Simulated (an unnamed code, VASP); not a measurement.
# Cross-check of B2W between VASP and the unnamed code, part 2 of 2

One calculation is typed for both programs; each brings its own data sets. How far apart do they land? The cell is taken from a series of runs on this material, whose earlier steps may have relaxed, scaled, displaced or heated it; both programs get it as it stands.

VASP 6.6.1 and the unnamed code.

So far: The structure; VASP: relaxation of cell and atoms, PBEsol with D3(BJ).

**3. The unnamed code: relaxation of cell and atoms, PBEsol with D3(BJ)**

Level of this step: the unnamed code beside VASP: Kohn-Sham DFT, plane waves, PBEsol with D3(BJ) (unnamed code).

The unnamed code runs on its default PAW (the set named soft_2) files.

The same cell, functional, mesh and smearing now go to the unnamed code, which takes its cutoff from its data sets.

File input.yaml:

```yaml
crystal:
  lattice:
    - [2.9831, 0.0, 0.0]
    - [-1.49155, 2.583440382, 0.0]
    - [0.0, 0.0, 13.879]
  atoms:
    - { symbol: B, position: [0.3333333333, 0.6666666667, 0.9757] }
    - { symbol: B, position: [0.6666666667, 0.3333333333, 0.4757] }
    - { symbol: B, position: [0.3333333333, 0.6666666667, 0.5243] }
    - { symbol: B, position: [0.6666666667, 0.3333333333, 0.0243] }
    - { symbol: B, position: [0.3333333333, 0.6666666667, 0.75] }
    - { symbol: B, position: [0.6666666667, 0.3333333333, 0.25] }
    - { symbol: B, position: [0.0, 0.0, 0.25] }
    - { symbol: B, position: [0.0, 0.0, 0.75] }
    - { symbol: W, position: [0.3333333333, 0.6666666667, 0.13759] }
    - { symbol: W, position: [0.6666666667, 0.3333333333, 0.63759] }
    - { symbol: W, position: [0.3333333333, 0.6666666667, 0.36241] }
    - { symbol: W, position: [0.6666666667, 0.3333333333, 0.86241] }
kpoints:
  mp_grid: { grid: [12, 12, 2] }
hamiltonian:
  xc: pbesol
  dispersion: d3bj
scf:
  occupations: { method: gaussian, width: 0.1 }
output:
  forces: true
  stress: true
  eigenvalues: true
relax:
  adjacent_minimum: "off"
  f_tol: 0.005
  max_steps: 60
  cell: { stress_tol: 0.03 }
```

Launch:

```sh
$ dft run input.yaml --threads 8 --pin off --max-ram 16384MiB --backend cpu --events-out ev --progress --plain --runs-dir out
```

Numbers of over 12 decimals in the logs are rounded to 6 here.

The program printed:

```text
Engine: dft, aarch64-unknown-linux-gnu
Pseudopotentials: kind: paw
Pseudopotential: B, paw, valence charge 3, recommended cutoff 420 eV (normal), B.paw
Pseudopotential: W, paw, valence charge 14, recommended cutoff 420 eV (normal), W.paw
Functional definition: PBEsol
  exchange = pbesol_x
  correlation = pbesol_c
Crystal: 12 atoms, lattice volume = 106.961 Å³
Basis set: ecut = 420 eV, 2027 PW (Γ), exchange–correlation on 40×40×192 points (8 copies of the dense FFT grid, shifted against one another)
Bands: 52, of which v1, the nominal top of the filled ones, is band 40 counted from 1 (39 counted from 0)
Symmetry: 24 space group operations
Space group: P63/mmc (ITA 194), of the structure as read, at distance tolerance 4.7e-5 Å
k-points: 38 of 288
Non-local potential: B, projectors of the file, l = 0: 2, l = 1: 2, l = 2: 1
Non-local potential: W, projectors of the file, l = 0: 3, l = 1: 2, l = 2: 2, l = 3: 1
PAW form: soft (Blöchl's): semilocal exchange-correlation on the pseudo side does not see the compensation charge
PAW frozen core: B, regenerated for the run's functional, and the local potential with it (the file was generated under x = pbe(κ = 0.804, μ = 0.219515), c = pbe(β = 0.066725))
PAW frozen core: W, regenerated for the run's functional, and the local potential with it (the file was generated under x = pbe(κ = 0.804, μ = 0.219515), c = pbe(β = 0.066725))
PAW one-centre angular grid: B, 110 points (default); XC on 64 Gauss nodes
PAW one-centre angular grid: W, 590 points (default); XC on 64 Gauss nodes
Initial density: superposition of atomic densities (neutral atoms: chi_scale 0, normalization atom), corrected by the library's trained network
Initial wavefunctions: pseudopotential atomic-orbital guess
Functional: x = pbesol(κ = 0.804, μ = 0.123457), c = pbesol(β = 0.046)
SCF iter   1: F=—  HF=-42256.815309 eV  |F-HF|=—  |Δ(HF+E_count)|=         —  Δρ=1.05e-2  dr2=2.77e-1  ethr=1.77e-3  ⟨swp⟩=6.0  Hψ=8100  notcnv=0  defer=2
preconditioner: auto → Kerker (q_TF=auto, 2.599 Å⁻¹)  [metal: Δε(μ)=0.042 eV  Ē_g=8.903 eV  σ=0.100 eV  W_gap=0.22  n_scr=40 (ndim 8)  ℏωp=24.9 eV  f_vac=0.000  D(μ)=2.60/eV (n_scr^D=8)]
SCF iter   2: F=—  HF=-42256.776811 eV  |F-HF|=—  |Δ(HF+E_count)|=   3.85e-2  Δρ=6.22e-3  dr2=1.12e-1  ethr=3.47e-4  ⟨swp⟩=1.0  Hψ=2282  notcnv=0  defer=2
SCF iter   3: F=—  HF=-42256.751993 eV  |F-HF|=—  |Δ(HF+E_count)|=   2.48e-2  Δρ=8.03e-4  dr2=2.87e-3  ethr=1.40e-4  ⟨swp⟩=2.0  Hψ=2671  notcnv=0  defer=2
SCF iter   4: F=—  HF=-42256.751570 eV  |F-HF|=—  |Δ(HF+E_count)|=   4.23e-4  Δρ=1.73e-4  dr2=7.50e-5  ethr=3.59e-6  ⟨swp⟩=2.0  Hψ=2457  notcnv=0  defer=2
SCF iter   5: F=—  HF=-42256.751571 eV  |F-HF|=—  |Δ(HF+E_count)|=   8.91e-7  Δρ=4.72e-5  dr2=8.28e-6  ethr=9.38e-8  ⟨swp⟩=2.2  Hψ=2740  notcnv=0  defer=34
SCF iter   6: F=—  HF=-42256.751570 eV  |F-HF|=—  |Δ(HF+E_count)|=   1.44e-6  Δρ=1.23e-5  dr2=1.96e-7  ethr=1.04e-8  ⟨swp⟩=2.0  Hψ=2483  notcnv=0  defer=41
SCF iter   7: F=-42256.751570 eV  HF=-42256.751570 eV  |F-HF|=5.09e-11  |Δ(HF+E_count)|=   2.48e-8  Δρ=1.99e-6  dr2=3.54e-9  ethr=1.25e-10  ⟨swp⟩=10.9  Hψ=8482  notcnv=0
SCF 1 converged in 7 iterations: F = -42256.751570 eV  dr2 = 3.54e-9
  greatest PAW one-centre occupation: 1.000 electrons in one spin orbital (limit 2), on the W atom at site 11 (counted from 0), in its partial waves of l = 0
relax step   1: F+E_penalty+E_count = -42256.75156960 eV  Δ(F+E_penalty+E_count) = +0.000e0 eV  max|allowed force component| = 9.351e-1 eV/Å  Δτ_max = 0.0000 Å  P = -1.451 GPa  Ω = 106.961 Å³  (7 SCF iters, dr2 threshold 1.00e-7 eV, accepted)
[...]
relax step   5: F+E_penalty+E_count = -42256.81690537 eV  Δ(F+E_penalty+E_count) = -7.124e-5 eV  max|allowed force component| = 8.111e-4 eV/Å  Δτ_max = 0.0009 Å  P = +0.014 GPa  Ω = 106.491 Å³  energy of the carried Pulay correction = +5.937e-4 eV  (6 SCF iters, dr2 threshold 5.15e-8 eV, accepted)
[...]
relax step   6: F+E_penalty+E_count = -42256.81633954 eV  Δ(F+E_penalty+E_count) = +5.658e-4 eV  max|allowed force component| = 8.149e-4 eV/Å  Δτ_max = 0.0000 Å  P = +0.010 GPa  Ω = 106.491 Å³  stress off target by 1.22e-2 GPa  SCF on the basis re-selected at this cell (its energy is not comparable with the rows above)  (8 SCF iters)
basis re-selected at this cell: Δ(F+E_penalty+E_count) = +5.658e-4 eV, ΔP = -0.005 GPa vs the last step (what re-selecting the basis moved, of the pressure what is left beyond the Pulay correction that the steps carried, after the strain that the cell walked since its last selection, with what the two solves' SCF thresholds leave and, on support functions, any second-order correction that the steps lacked; it is no m [...]
SCF converged after 8 iterations
Free energy (F): -42256.816340 eV
Harris-Foulkes:  -42256.816340 eV  (|F-HF|=2.18e-11)
Internal energy: -42256.803566 eV  (E = F + TS)
E sigma→0 (E₀):  -42256.809953 eV
Entropy (-TS):   -0.012773 eV (-1.064 meV/atom)
Fermi energy:    19.645184 eV
--- Per-component energies (eV) ---
  E_band       = -254.530118
  E_kinetic    = 2228.129124
  E_local      = -3085.392583  (includes V_loc(G=0)·N_el)
  E_nonlocal   = 101.364114
  E_hartree    = 1156.191884
  E_xc         = -1330.882648
  E_vxc        = -1277.628733  (∫ρ·V_xc dr)
  E_paw        = -34350.191537  (= ΣΔE_a)
  E_vpaw       = -533.385531  (= ΣTr[D̂ρ^β])
  E_aug_tail   = -0.000277  (compensation charges beyond the density's cutoff)
  E_ewald      = -6972.351715
  E_disp       = -4.674785  (pairwise vdW)
  E_core_change = 1.004856  (= ΣΔE_core)
  E_smearing   = -0.012773  (= −TS)
  E_closure    = 0.000000  (closes the sum)
  Σ components = -42256.816340   (vs F -42256.816340, Δ=0.00e0)
--- Forces (eV/Å), atoms counted from 1 ---
  atom   1  B      0.00000000    -0.00000000    -0.00045146
  atom   2  B      0.00000000     0.00000000    -0.00045146
  atom   3  B     -0.00000000    -0.00000000     0.00045146
  atom   4  B      0.00000000     0.00000000     0.00045146
  atom   5  B      0.00000000     0.00000000     0.00000000
  atom   6  B      0.00000000    -0.00000000     0.00000000
  atom   7  B      0.00000000     0.00000000     0.00000000
  atom   8  B      0.00000000    -0.00000000     0.00000000
  atom   9  W      0.00000000     0.00000000    -0.00081493
  atom  10  W      0.00000000    -0.00000000    -0.00081493
  atom  11  W      0.00000000     0.00000000     0.00081493
  atom  12  W      0.00000000    -0.00000000     0.00081493
  max |Σ_I F_I| component: 9.48e-17 eV/Å
--- Stress (GPa, compression-positive) ---
        0.012236      -0.000000       0.000000
        0.000000       0.012236       0.000000
        0.000000       0.000000       0.004624
  P = ⅓ Tr σ = 0.0097 GPa (0.097 kbar)
--- Band table (eV; the first three rows and the last of 38) ---
  k-point 0: bands = [... 36 lower, 17.7949, 18.0988, 18.0988, 18.1629, 18.9335, 18.9335, 20.0786, 20.0786, ... 8 higher]
  k-point 1: bands = [... 36 lower, 17.8929, 17.8929, 17.9775, 17.9775, 19.3070, 19.3070, 19.3070, 19.3070, ... 8 higher]
  k-point 2: bands = [... 36 lower, 17.8356, 17.8794, 17.8999, 18.0943, 18.8880, 19.2335, 20.1255, 20.3286, ... 8 higher]
  k-point 37: bands = [... 36 lower, 16.9979, 16.9979, 19.6189, 19.6189, 21.0512, 21.0512, 21.1165, 21.1165, ... 8 higher]
--- Relaxed structure (5 steps of the walk, 5 accepted, 1 SCFs on fresh bases) ---
  F+E_penalty+E_count = -42256.81633954 eV   max|allowed force component| = 8.149e-4 eV/Å   (the final SCF, on the basis selected at the relaxed cell)
  cell:  # Å, volume = 106.4912 Å³
    - [2.977937, 0, 0.0]
    - [-1.488968, 2.578969, 0.0]
    - [0.0, 0.0, 13.866030]
  atoms:
    - { symbol: B, position: [0.333333, 0.666667, 0.976697] }
    - { symbol: B, position: [0.666667, 0.333333, 0.476697] }
    - { symbol: B, position: [0.333333, 0.666667, 0.523303] }
    - { symbol: B, position: [0.666667, 0.333333, 0.023303] }
    - { symbol: B, position: [0.333333, 0.666667, 0.75] }
    - { symbol: B, position: [0.666667, 0.333333, 0.250000] }
    - { symbol: B, position: [0, 0, 0.250000] }
    - { symbol: B, position: [0, 0, 0.75] }
    - { symbol: W, position: [0.333333, 0.666667, 0.135504] }
    - { symbol: W, position: [0.666667, 0.333333, 0.635504] }
    - { symbol: W, position: [0.333333, 0.666667, 0.364496] }
    - { symbol: W, position: [0.666667, 0.333333, 0.864496] }
```

It took 11 s on 8 threads of Arm Neoverse V2, shared host; peak memory 0.68 GiB.

**4. Comparison**

Known differences besides the potentials themselves: the data sets hold 80 valence electrons in the unnamed code (on its default PAW (the set named soft_2) files) and 48 in VASP; the cutoff is 420 eV in the unnamed code and 600 eV in VASP; the unnamed code makes its cores anew for this functional, VASP keeps those of its PBE data sets; the unnamed code adds a Pulay correction to the stress that steers its cell, VASP none. Total energies have different zeros and are not compared.

The two programs side by side:

| quantity | unnamed code | VASP | difference |
| --- | --- | --- | --- |
| volume (Å³) | 106.49 | 106.54 | -0.04 % |
| edge a after relaxation, in the typed setting (Å) | 2.978 | 2.978 | -0.01 % |
| edge c after relaxation, in the typed setting (Å) | 13.866 | 13.870 | -0.03 % |

**5. What came out**

```json
{
  "difference in volume (relaxation of cell and atoms, PBEsol with D3(BJ))": "-0.043 %"
}
```

The difference in volume is -0.043 % (relaxation of cell and atoms, PBEsol with D3(BJ)), within the 1.2 % picked in this series as the mark of a large difference, as far as the stopping tolerances let one tell. The data sets hold unlike numbers of valence electrons (80 in the unnamed code and 48 in VASP), so part of the differences may come from the potentials. 3 further pairs of this series are not shown here. Such differences can come from data sets, numerical settings and the points named under the comparisons, not from the functional's error against experiment.

[Lines on the potential files, build, host, timing and source positions are cut from VASP's logs without a mark.]

[Logs are printed without paths, hosts, clocks, repeated set-up lines and the standing remarks that a program may print on its own settings, such as how far it seeks lower states.]

[Hosts, paths, dates, database ids (printed as entryN), source tags and the programs' standing remarks are cut or masked in the printed files.]

[VASP runs that did not converge can be left out without a line of their own.]
